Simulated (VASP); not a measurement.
# GdBRh3 (Pm-3m) in VASP: notebook

Aim: see how the results for GdBRh3 move with the level of theory and the settings. Levels: PBEsol+D3(BJ), LDA, BLYP+D3(BJ). Tasks: single point.

Everything below comes from runs of VASP 6.6.1. Logs are shortened: lines on timing, memory, paths and dates and some standing lists are left out, and cuts for length are marked.

### Step 1. The cell of the first run

The structure is cubic, space group Pm-3m (No. 221). Conventional cell: a = 4.122 Å, b = 4.122 Å, c = 4.122 Å, α = 90.00°, β = 90.00°, γ = 90.00°. Within 3.8 Å of Gd (site symmetry m-3m) lie 12 Rh at 2.92 Å and 8 B at 3.57 Å. Within 2.7 Å of B (site symmetry m-3m) lie 6 Rh at 2.06 Å. Rh (site symmetry 4/mmm) has 2 B at 2.06 Å within 2.7 Å.

### Step 2. Single point, PBEsol+D3(BJ), collinear spin, ferromagnetic start

The input, INCAR:

```
  PREC = Accurate
  ENCUT = 520
  EDIFF = 1E-7
  ISMEAR = -1
  SIGMA = 0.1
  LREAL = False
  LASPH = True
  NELM = 150
  ALGO = Normal
  ISIF = 2
  LWAVE = False
  LCHARG = True
  ISPIN = 2
  MAGMOM = 7 0 0 0 0
  LORBIT = 11
  LMAXMIX = 6
  GGA = PS
  IVDW = 12
  LELF = True
  LVHAR = True
  NBANDS = 45
```

The input, KPOINTS:

```
regular mesh
0
Gamma
  6 6 6
```

The input, POSCAR:

```
GdBRh3
1.0
    4.1224458335      0.0000000000      0.0000000000
    0.0000000000      4.1224458335      0.0000000000
    0.0000000000      0.0000000000      4.1224458335
Gd B Rh
1 1 3
Direct
    0.0000000000      0.0000000000      0.0000000000
    0.5000000000      0.5000000000      0.5000000000
    0.0000000000      0.5000000000      0.5000000000
    0.5000000000      0.0000000000      0.5000000000
    0.5000000000      0.5000000000      0.0000000000
```

Potentials or basis: VASP PAW PBE potentials, release 64 (Gd, B, Rh_pv).

Command:

```bash
> cat potpaw_PBE.64/Gd/POTCAR potpaw_PBE.64/B/POTCAR potpaw_PBE.64/Rh_pv/POTCAR > POTCAR
> mpirun -np 1 vasp_std > vasp.out
```

OUTCAR:

```text
PREC = Accurate
   ENCUT = 520
   EDIFF = 1E-7
   ISMEAR = -1
   LREAL = False
   LASPH = True
   NELM = 150
   ISIF = 2
   ISPIN = 2
   LORBIT = 11
   GGA = PS
   IVDW = 12
 IVDW          = 12

 ion  position               nearest neighbor table
   1  0.000  0.000  0.000-   3 2.92   4 2.92   5 2.92   3 2.92   4 2.92   3 2.92   5 2.92   3 2.92
                             4 2.92   5 2.92   4 2.92   5 2.92
   2  0.500  0.500  0.500-   3 2.06   4 2.06   5 2.06   5 2.06   4 2.06   3 2.06
   3  0.000  0.500  0.500-   2 2.06   2 2.06   4 2.92   5 2.92   1 2.92   5 2.92   1 2.92   4 2.92
                             1 2.92   1 2.92   4 2.92   5 2.92   5 2.92   4 2.92
   4  0.500  0.000  0.500-   2 2.06   2 2.06   3 2.92   5 2.92   1 2.92   5 2.92   1 2.92   3 2.92
                             5 2.92   5 2.92   1 2.92   3 2.92   1 2.92   3 2.92
   5  0.500  0.500  0.000-   2 2.06   2 2.06   3 2.92   4 2.92   1 2.92   3 2.92   4 2.92   1 2.92
                             4 2.92   4 2.92   1 2.92   3 2.92   3 2.92   1 2.92

  LATTYP: Found a simple cubic cell.
 ALAT       =     4.1224458335

  Lattice vectors:

 A1 = (   4.1224458335,   0.0000000000,   0.0000000000)
 A2 = (   0.0000000000,   4.1224458335,   0.0000000000)
 A3 = (   0.0000000000,   0.0000000000,   4.1224458335)

Analysis of symmetry for initial positions (statically):
=====================================================================
 Subroutine PRICEL returns:
 Original cell was already a primitive cell.

 Routine SETGRP: Setting up the symmetry group for a
 simple cubic supercell.

 Subroutine GETGRP returns: Found 48 space group operations
 (whereof 48 operations were pure point group operations)
 out of a pool of 48 trial point group operations.

The static configuration has the point symmetry O_h .

Analysis of symmetry for dynamics (positions and initial velocities):
=====================================================================
 Subroutine PRICEL returns:
 Original cell was already a primitive cell.

 Routine SETGRP: Setting up the symmetry group for a
 simple cubic supercell.

 Subroutine GETGRP returns: Found 48 space group operations
 (whereof 48 operations were pure point group operations)
 out of a pool of 48 trial point group operations.

The dynamic configuration has the point symmetry O_h .

Analysis of structural, dynamic, and magnetic symmetry:
=====================================================================
 Subroutine PRICEL returns:
 Original cell was already a primitive cell.

 Routine SETGRP: Setting up the symmetry group for a
 simple cubic supercell.

 Subroutine GETGRP returns: Found 48 space group operations
 (whereof 48 operations were pure point group operations)
 out of a pool of 48 trial point group operations.

The overall configuration has the point symmetry O_h .

 Subroutine INISYM returns: Found 48 space group operations
 (whereof 48 operations are pure point group operations),
 and found     1 'primitive' translations

----------------------------------------------------------------------------------------

                                     Primitive cell

  volume of cell :      70.0592

  direct lattice vectors                    reciprocal lattice vectors
     4.122445833  0.000000000  0.000000000     0.242574443  0.000000000  0.000000000
     0.000000000  4.122445833  0.000000000     0.000000000  0.242574443  0.000000000
     0.000000000  0.000000000  4.122445833     0.000000000  0.000000000  0.242574443

  length of vectors
     4.122445833  4.122445833  4.122445833     0.242574443  0.242574443  0.242574443

  position of ions in fractional coordinates (direct lattice)
     0.000000000  0.000000000  0.000000000
     0.500000000  0.500000000  0.500000000
     0.000000000  0.500000000  0.500000000
     0.500000000  0.000000000  0.500000000
     0.500000000  0.500000000  0.000000000

  ion indices of the primitive-cell ions
   primitive index   ion index
                 1           1
[... 33 lines left out ...]
  0.000000  0.000000  0.000000      1.000000
  0.166667  0.000000  0.000000      6.000000
  0.333333  0.000000  0.000000      6.000000
  0.500000  0.000000  0.000000      3.000000
  0.166667  0.166667  0.000000     12.000000
  0.333333  0.166667  0.000000     24.000000
[... 12 lines left out ...]
  0.500000  0.500000  0.333333      6.000000
  0.500000  0.500000  0.500000      1.000000
   k-points           NKPTS =     20   k-points in BZ     NKDIM =     20   number of bands    NBANDS=     45
   number of dos      NEDOS =    301   number of ions     NIONS =      5
   total plane-waves  NPLWV =  32768
   dimension x,y,z NGX =    32 NGY =   32 NGZ =   32
   dimension x,y,z NGXF=    64 NGYF=   64 NGZF=   64
   ions per type =               1   1   3
   NGX,Y,Z   is equivalent  to a cutoff of  12.90, 12.90, 12.90 a.u.
   NGXF,Y,Z  is equivalent  to a cutoff of  25.81, 25.81, 25.81 a.u.
 SYSTEM =  unknown system
   PREC   = accura    normal or accurate (medium, high low for compatibility)
   ISTART =      0    job   : 0-new  1-cont  2-samecut
   ICHARG =      2    charge: 1-file 2-atom 10-const
   ISPIN  =      2    spin polarized calculation?
   LNONCOLLINEAR =      F non collinear calculations
   LSORBIT =      F    spin-orbit coupling
   LASPH  =      T    aspherical Exc in radial PAW
   ENCUT  =  520.0 eV  38.22 Ry    6.18 a.u.   7.67  7.67  7.67*2*pi/ulx,y,z
   NELM   =    150;   NELMIN=  2; NELMDL= -5     # of ELM steps
   EDIFF  = 0.1E-06   stopping-criterion for ELM
   LREAL  =      F    real-space projection
   EDIFFG = 0.1E-05   stopping-criterion for IOM
   NSW    =      0    number of steps for IOM
   IBRION =     -1    ionic relax: 0-MD 1-quasi-New 2-CG
   NFREE  =      0    steps in history (QN), initial steepest desc. (CG)
   ISIF   =      2    stress and relaxation
   ISYM   =      2    0-nonsym 1-usesym 2-fastsym
   POTIM  = 0.5000    time-step for ionic-motion
   TEBEG  =    0.0;   TEEND  =   0.0 temperature during run
   PSTRESS=    0.0 pullay stress
   NELECT =      66.0000    total number of electrons
   NUPDOWN=      -1.0000    fix difference up-down
   EMIN   =  10.00;   EMAX   =-10.00  energy-range for DOS
   EFERMI =   0.00;   METHOD = LEGACY
   ISMEAR =    -1;   SIGMA  =   0.10  broadening in eV -4-tet -1-fermi 0-gaus
   EFERMI_NEDOS =   21; number of points for ismear=-14 and -15
   IALGO  =     38    algorithm
   IMIX   =      4    mixing-type and parameters
     AMIX     =   0.40;   BMIX     =  1.00
     AMIX_MAG =   1.60;   BMIX_MAG =  1.00
  volume/ion in A,a.u.               =      14.01        94.56
  Fermi-wavevector in a.u.,A,eV,Ry     =   1.604850  3.032727 35.042409  2.575544
  Thomas-Fermi vector in A             =   2.701290
   LORBIT       =     11    0 simple, 1 ext, 2 COOP (PROOUT), +10 PAW based schemes
   GGA     = PS    functional components
   LHFCALC =     F    Hartree Fock is set to
   AEXX    =    0.0000 exact exchange contribution
   IVDW    =    12    specifies the selected vdW correction
   LEPSILON=     F    determine dielectric tensor
   LRPA    =     F    only Hartree local field effects (RPA)
 spin polarized calculation
  energy-cutoff  :      520.00
  volume of cell :       70.06
 maximum number of plane-waves:      1924
 NGX is ok and might be reduce to    32
   NGX = 15   NGY = 15   NGZ = 15

 number of electron      66.0000046 magnetization       7.0051537

 Free energy of the ion-electron system (eV)
  ---------------------------------------------------
  ext. energy  EPLUGINS =         0.00000000
  ---------------------------------------------------
  free energy    TOTEN  =       -47.26915446 eV

  energy without entropy =      -47.16559011  energy(sigma->0) =      -47.21737229

 E-fermi :   8.7103     XC(G=0): -13.3150

 val. band max:        8.6269887708   @ k =   0.1667   0.1667   0.0000
 cond. band min:       8.7331633003   @ k =   0.5000   0.3333   0.3333
 fundamental gap:      0.1061745296
 Fermi energy:         8.7102593096

 spin component 1

 k-point     1 :       0.0000    0.0000    0.0000
  band No.  band energies     occupation
      1     -37.7305      1.00000
      2     -37.7305      1.00000
      3     -37.7305      1.00000
      4     -37.2176      1.00000
      5     -37.2176      1.00000
      6     -37.2176      1.00000
[... 949 lines left out ...]
     44      14.7231      0.00000
     45      17.0737      0.00000
 Fermi energy:         8.7102593096

 spin component 2

 k-point     1 :       0.0000    0.0000    0.0000
  band No.  band energies     occupation
      1     -37.7458      1.00000
      2     -37.7458      1.00000
      3     -37.7458      1.00000
      4     -37.2313      1.00000
      5     -37.2313      1.00000
      6     -37.2313      1.00000
[... 949 lines left out ...]
     44      15.6855      0.00000
     45      17.6581      0.00000

------------------------ aborting loop because EDIFF is reached ----------------------------------------

 Edisp (eV)   -2.72738

 E8    (eV) :    -1.8752

  FORCE on cell =-STRESS in cart. coord.  units (eV):
  Direction    XX          YY          ZZ          XY          YZ          ZX
  --------------------------------------------------------------------------------------
  -------------------------------------------------------------------------------------
  Total       0.06210     0.06210     0.06210    -0.00000    -0.00000    -0.00000
  in kB       1.42020     1.42020     1.42020    -0.00000    -0.00000    -0.00000
  external pressure =        1.42 kB  Pullay stress =        0.00 kB

 VOLUME and BASIS-vectors are now :
 -----------------------------------------------------------------------------
  energy-cutoff  :      520.00
  volume of cell :       70.06
      direct lattice vectors                 reciprocal lattice vectors
     4.122445833  0.000000000  0.000000000     0.242574443  0.000000000  0.000000000
     0.000000000  4.122445833  0.000000000     0.000000000  0.242574443  0.000000000
     0.000000000  0.000000000  4.122445833     0.000000000  0.000000000  0.242574443

 POSITION                                       TOTAL-FORCE (eV/Angst)
 -----------------------------------------------------------------------------------
      0.00000      0.00000      0.00000         0.000000      0.000000      0.000000
      2.06122      2.06122      2.06122         0.000000      0.000000      0.000000
      0.00000      2.06122      2.06122         0.000000      0.000000      0.000000
      2.06122      0.00000      2.06122         0.000000      0.000000      0.000000
      2.06122      2.06122      0.00000         0.000000      0.000000      0.000000
 -----------------------------------------------------------------------------------
    total drift:                                0.000000     -0.000000     -0.000000

  FREE ENERGIE OF THE ION-ELECTRON SYSTEM (eV)
  ---------------------------------------------------
  free  energy   TOTEN  =       -49.9965374687 eV

  energy  without entropy=      -49.8929731233  energy(sigma->0) =      -49.94475530

 total charge

# of ion       s       p       d       f       tot
--------------------------------------------------
    1        2.065   5.605   0.598   7.018  15.285
    2        0.760   1.190   0.000   0.000   1.949
    3        0.394   6.298   7.290   0.000  13.982
    4        0.394   6.298   7.290   0.000  13.982
    5        0.394   6.298   7.290   0.000  13.982
--------------------------------------------------
tot          4.007  25.688  22.468   7.018  59.181

 magnetization (x)

# of ion       s       p       d       f       tot
--------------------------------------------------
    1        0.003  -0.064   0.064   6.800   6.803
    2        0.000   0.001   0.000   0.000   0.001
    3       -0.000   0.004  -0.020   0.000  -0.016
    4       -0.000   0.004  -0.020   0.000  -0.016
    5       -0.000   0.004  -0.020   0.000  -0.016
--------------------------------------------------
tot          0.002  -0.050   0.005   6.800   6.756
```

It took 72 s on 1 thread of Intel Xeon 6975P-C (Granite Rapids), shared host; peak memory 0.27 GiB.

What came out:

```
Free energy                                           : -49.9965 eV
Pressure                                              : 0.1 GPa
Net moment                                            : 7.01 μB per cell
Site moments                                          : Gd +6.80; B +0.00; Rh -0.02 μB
Valence electrons inside the program's atomic spheres : Gd 15.29; B 1.95; Rh 13.98
Dispersion energy per atom                            : -0.545 eV
```

Caveat: the PAW data sets were made with another functional, which shifts forces and pressure a little; spin-orbit coupling is left out, which moves the levels of the heavy elements; a cell with one magnetic atom can't hold antiferromagnetic order, which such compounds often take; semilocal functionals describe open f shells poorly, which spoils levels, moments and volumes.

(Continued in part 2 of 2.)
